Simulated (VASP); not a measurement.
# Al2Pd (Fm-3m) in VASP: notebook, part 2 of 2

VASP 6.6.1. Earlier steps stand in the parts before.

### 3 Single point, r2SCAN

The input, POSCAR:

```
Al2Pd
1.0
    0.0000000000      2.9513996351      2.9513996351
    2.9513996351      0.0000000000      2.9513996351
    2.9513996351      2.9513996351      0.0000000000
Al Pd
2 1
Direct
    0.2500000000      0.2500000000      0.2500000000
    0.7500000000      0.7500000000      0.7500000000
    0.0000000000      0.0000000000      0.0000000000
```

The input, INCAR.step1:

```
SYSTEM = Al2Pd
  ALGO = Normal
  EDIFF = 1E-4
  ENCUT = 520
  GGA = PE
  ISMEAR = 0
  LASPH = .True.
  LCHARG = .False.
  LREAL = .False.
  LWAVE = .True.
  NBANDS = 15
  NELM = 60
  PREC = Accurate
  SIGMA = 0.1
```

The input, INCAR.step2:

```
SYSTEM = Al2Pd
  ALGO = Normal
  EDIFF = 1E-6
  ENCUT = 520
  ISIF = 2
  ISMEAR = 0
  ISTART = 1
  LASPH = .True.
  LCHARG = .False.
  LMIXTAU = .True.
  LREAL = .False.
  LWAVE = .False.
  METAGGA = R2SCAN
  NBANDS = 15
  NELM = 60
  PREC = Accurate
  SIGMA = 0.1
```

The input, KPOINTS:

```
k-points
0
Gamma
  14 14 14
  0 0 0
```

Potentials or basis: VASP PAW PBE potentials, release 64 (Al, Pd).

Launch:

```sh
> cat potpaw_PBE.64/Al/POTCAR potpaw_PBE.64/Pd/POTCAR > POTCAR
> cp INCAR.step1 INCAR
> mpirun -np 1 vasp_std > vasp.out
> cp INCAR.step2 INCAR
> mpirun -np 1 vasp_std > vasp.out
```

OUTCAR:

```text
SYSTEM = Al2Pd
   EDIFF = 1E-6
   ENCUT = 520
   ISIF = 2
   ISMEAR = 0
   ISTART = 1
   LASPH = .True.
   LREAL = .False.
   METAGGA = R2SCAN
   NELM = 60
   PREC = Accurate

 ion  position               nearest neighbor table
   1  0.250  0.250  0.250-   3 2.56   3 2.56   3 2.56   3 2.56   2 2.95   2 2.95   2 2.95   2 2.95
                             2 2.95   2 2.95
   2  0.750  0.750  0.750-   3 2.56   3 2.56   3 2.56   3 2.56   1 2.95   1 2.95   1 2.95   1 2.95
                             1 2.95   1 2.95
   3  0.000  0.000  0.000-   1 2.56   2 2.56   2 2.56   2 2.56   2 2.56   1 2.56   1 2.56   1 2.56

  LATTYP: Found a face centered cubic cell.
 ALAT       =     5.9027992702

  Lattice vectors:

 A1 = (   0.0000000000,   2.9513996351,   2.9513996351)
 A2 = (   2.9513996351,   0.0000000000,   2.9513996351)
 A3 = (   2.9513996351,   2.9513996351,   0.0000000000)

Analysis of symmetry for initial positions (statically):
=====================================================================
 Subroutine PRICEL returns:
 Original cell was already a primitive cell.

 Routine SETGRP: Setting up the symmetry group for a
 face centered cubic supercell.

 Subroutine GETGRP returns: Found 48 space group operations
 (whereof 48 operations were pure point group operations)
 out of a pool of 48 trial point group operations.

The static configuration has the point symmetry O_h .

Analysis of symmetry for dynamics (positions and initial velocities):
=====================================================================
 Subroutine PRICEL returns:
 Original cell was already a primitive cell.

 Routine SETGRP: Setting up the symmetry group for a
 face centered cubic supercell.

 Subroutine GETGRP returns: Found 48 space group operations
 (whereof 48 operations were pure point group operations)
 out of a pool of 48 trial point group operations.

The dynamic configuration has the point symmetry O_h .

 Subroutine INISYM returns: Found 48 space group operations
 (whereof 48 operations are pure point group operations),
 and found     1 'primitive' translations
[... 128 lines left out ...]
 non-spin polarized calculation
 Gauss-broadening in eV      SIGMA  =   0.10
  energy-cutoff  :      520.00
  volume of cell :       51.42
 maximum number of plane-waves:      1411
   NGX = 15   NGY = 15   NGZ = 15

 number of electron      16.0000003 magnetization

 Free energy of the ion-electron system (eV)
  ---------------------------------------------------
  ext. energy  EPLUGINS =         0.00000000
  ---------------------------------------------------
  free energy    TOTEN  =       -38.34932434 eV

  energy without entropy =      -38.34329924  energy(sigma->0) =      -38.34631179

 E-fermi :   7.5457     XC(G=0): -11.3654

 val. band max:        7.5428161792   @ k =  -0.3571   0.2857   0.0714
 cond. band min:       7.5570069723   @ k =   0.4286   0.2143   0.0000
 fundamental gap:      0.0141907931
 Fermi energy:         7.5457096827

 k-point     1 :       0.0000    0.0000    0.0000
  band No.  band energies     occupation
      1      -2.4881      2.00000
      2       2.5030      2.00000
      3       2.5030      2.00000
      4       2.5030      2.00000
      5       3.6719      2.00000
      6       3.6719      2.00000
      7      11.4198      0.00000
      8      11.7903      0.00000
      9      11.7903      0.00000
     10      11.7903      0.00000
     11      12.3674      0.00000
     12      12.3674      0.00000
     13      12.3674      0.00000
     14      14.6277      0.00000
[... 401 lines left out ...]
      2       2.0664      2.00000
      3       2.7677      2.00000
      4       2.7844      2.00000
      5       3.4389      2.00000
      6       3.8111      2.00000
      7       7.0405      2.00000
      8       8.6178      0.00000
      9       9.3745      0.00000
     10      11.0666      0.00000
     11      12.6782      0.00000
     12      14.1678      0.00000
     13      14.2527      0.00000
     14      14.9829      0.00000
     15      16.6453      0.00000

 [... further k-points ...]

------------------------ aborting loop because EDIFF is reached ----------------------------------------

  FORCE on cell =-STRESS in cart. coord.  units (eV):
  Direction    XX          YY          ZZ          XY          YZ          ZX
  --------------------------------------------------------------------------------------
  -------------------------------------------------------------------------------------
  Total       -0.0431797     -0.0431797     -0.0431797     -0.0000000      0.0000000      0.0000000
  in kB       -1.3454762     -1.3454762     -1.3454762     -0.0000000      0.0000000      0.0000000
  external PRESSURE =      -1.3454762 kB  Pullay stress =       0.0000000 kB

 VOLUME and BASIS-vectors are now :
 -----------------------------------------------------------------------------
  energy-cutoff  :      520.00
  volume of cell :       51.42
      direct lattice vectors                 reciprocal lattice vectors
     0.000000000  2.951399635  2.951399635    -0.169411148  0.169411148  0.169411148
     2.951399635  0.000000000  2.951399635     0.169411148 -0.169411148  0.169411148
     2.951399635  2.951399635  0.000000000     0.169411148  0.169411148 -0.169411148

 POSITION                                       TOTAL-FORCE (eV/Angst)
 -----------------------------------------------------------------------------------
      1.47570      1.47570      1.47570         0.000000      0.000000      0.000000
      4.42710      4.42710      4.42710         0.000000     -0.000000      0.000000
      0.00000      0.00000      0.00000        -0.000000     -0.000000     -0.000000
 -----------------------------------------------------------------------------------
    total drift:                                0.000000     -0.000000      0.000000

  FREE ENERGIE OF THE ION-ELECTRON SYSTEM (eV)
  ---------------------------------------------------
  free  energy   TOTEN  =       -38.3493243368 eV

  energy  without entropy=      -38.3432992442  energy(sigma->0) =      -38.34631179
```

OUTCAR.step1:

```text
SYSTEM = Al2Pd
   EDIFF = 1E-4
   ENCUT = 520
   GGA = PE
   ISMEAR = 0
[... 660 lines left out ...]
      1.47570      1.47570      1.47570         0.000000      0.000000     -0.000000
      4.42710      4.42710      4.42710        -0.000000      0.000000     -0.000000
      0.00000      0.00000      0.00000        -0.000000     -0.000000      0.000000
 -----------------------------------------------------------------------------------
    total drift:                                0.000000     -0.000000      0.000000

  FREE ENERGIE OF THE ION-ELECTRON SYSTEM (eV)
  ---------------------------------------------------
  free  energy   TOTEN  =       -14.5316709666 eV

  energy  without entropy=      -14.5257661644  energy(sigma->0) =      -14.52871857
```

It took 88 s on 1 thread of Intel Xeon 6975P-C (Granite Rapids), shared host; peak memory 0.24 GiB.

Results:

```yaml
Free_energy: -38.3493 eV
Pressure: -0.1 GPa
Band_gap_on_the_k_mesh: none (metal or under the smearing width)
```

Caveat: the PAW data sets were made with another functional, which shifts forces and pressure a little.

### 4 Relaxation of cell and atoms, r2SCAN

The input, POSCAR:

```
Al2Pd
1.0
    0.0000000000      2.9495355677      2.9495355677
    2.9495355677      0.0000000000      2.9495355677
    2.9495355677      2.9495355677      0.0000000000
Al Pd
2 1
Direct
    0.2500000000      0.2500000000      0.2500000000
    0.7500000000      0.7500000000      0.7500000000
    0.0000000000      0.0000000000      0.0000000000
```

The input, INCAR.step1:

```
SYSTEM = Al2Pd
PREC = Accurate
ENCUT = 600
ISMEAR = 0
SIGMA = 0.1
LREAL = .False.
LASPH = .True.
NELM = 100
GGA = PE
ALGO = Normal
EDIFF = 1E-4
LWAVE = .True.
LCHARG = .False.
```

The input, INCAR.step2:

```
SYSTEM = Al2Pd
PREC = Accurate
ENCUT = 600
EDIFF = 1E-7
ISMEAR = 0
SIGMA = 0.1
LREAL = .False.
LASPH = .True.
NELM = 100
ALGO = Normal
ISIF = 3
LWAVE = .False.
LCHARG = .False.
METAGGA = R2SCAN
LMIXTAU = .True.
IBRION = 2
NSW = 100
EDIFFG = -0.01
ISTART = 1
```

The input, KPOINTS:

```
Automatic mesh
0
Gamma
  14 14 14
  0 0 0
```

Launch:

```sh
> cat potpaw_PBE.64/Al/POTCAR potpaw_PBE.64/Pd/POTCAR > POTCAR
> cp INCAR.step1 INCAR
> mpirun -np 1 vasp_std > vasp.out
> cp INCAR.step2 INCAR
> mpirun -np 1 vasp_std > vasp.out
```

Wall time 3.4 min (1 thread of Intel Xeon 6975P-C (Granite Rapids), shared host); peak memory 0.28 GiB.

It converged, with:

| Quantity | Value |
| --- | --- |
| Free energy | -38.3488 eV |
| Relaxed volume | 17.13 Å³/atom |
| Relaxed cell | a = 4.173 Å, b = 4.173 Å, c = 4.173 Å, α = 60.00°, β = 60.00°, γ = 60.00° |
| Space group after relaxing (to 0.05 Å) | Fm-3m (No. 225) |
| Energy gained by relaxing | 0.0 meV/atom |
| Ionic steps | 2 |
| Pressure after relaxing | -0.1 GPa |
| Band gap on the k mesh | none (metal or under the smearing width) |

Final structure:
```
Al Pd
1.0
     0.00000    2.95099    2.95099
     2.95099    0.00000    2.95099
     2.95099    2.95099    0.00000
Al Pd
2 1
Direct
  0.25000 0.25000 0.25000
  0.75000 0.75000 0.75000
  0.00000 0.00000 0.00000
```

Levels at points of the mesh, in eV from the Fermi level:
| k point | band 5 | band 6 | band 7 | band 8 | band 9 | band 10 | band 11 | band 12 |
| --- | --- | --- | --- | --- | --- | --- | --- | --- |
| (0.00, 0.00, 0.00) | -3.88 | -3.88 | 3.88 | 4.24 | 4.24 | 4.24 | 4.82 | 4.82 |
| (0.50, 0.00, 0.00) | -3.70 | -3.70 | -3.49 | 1.27 | 1.27 | 4.48 | 4.68 | 4.68 |
| (0.50, 0.50, 0.00) | -3.95 | -3.47 | -2.91 | -1.53 | -1.53 | 2.49 | 3.48 | 8.75 |

Caveat: the PAW data sets were made with another functional, which shifts forces and pressure a little.

### 5 Summary

| task | cell | k mesh | cutoff (eV) | gap on the mesh (eV) | pressure (GPa) |
| --- | --- | --- | --- | --- | --- |
| single point | Fm-3m, 17.11 Å³/atom | 6 × 6 × 6 | 520 | none | 0.0 |
| single point | Fm-3m, 17.14 Å³/atom | 14 × 14 × 14 | 520 | none | -0.1 |
| relaxation of cell and atoms | relaxed | 14 × 14 × 14 | 600 | none | -0.1 |

Alike in all rows: level r2SCAN; potentials or basis VASP PAW PBE potentials, release 64 (Al, Pd); no spin polarisation; smearing gaussian 0.1 eV.

Caveats: the PAW data sets were made with another functional, which shifts forces and pressure a little.

Total energies depend on the potentials used, so only differences within one code and one set of settings carry meaning.
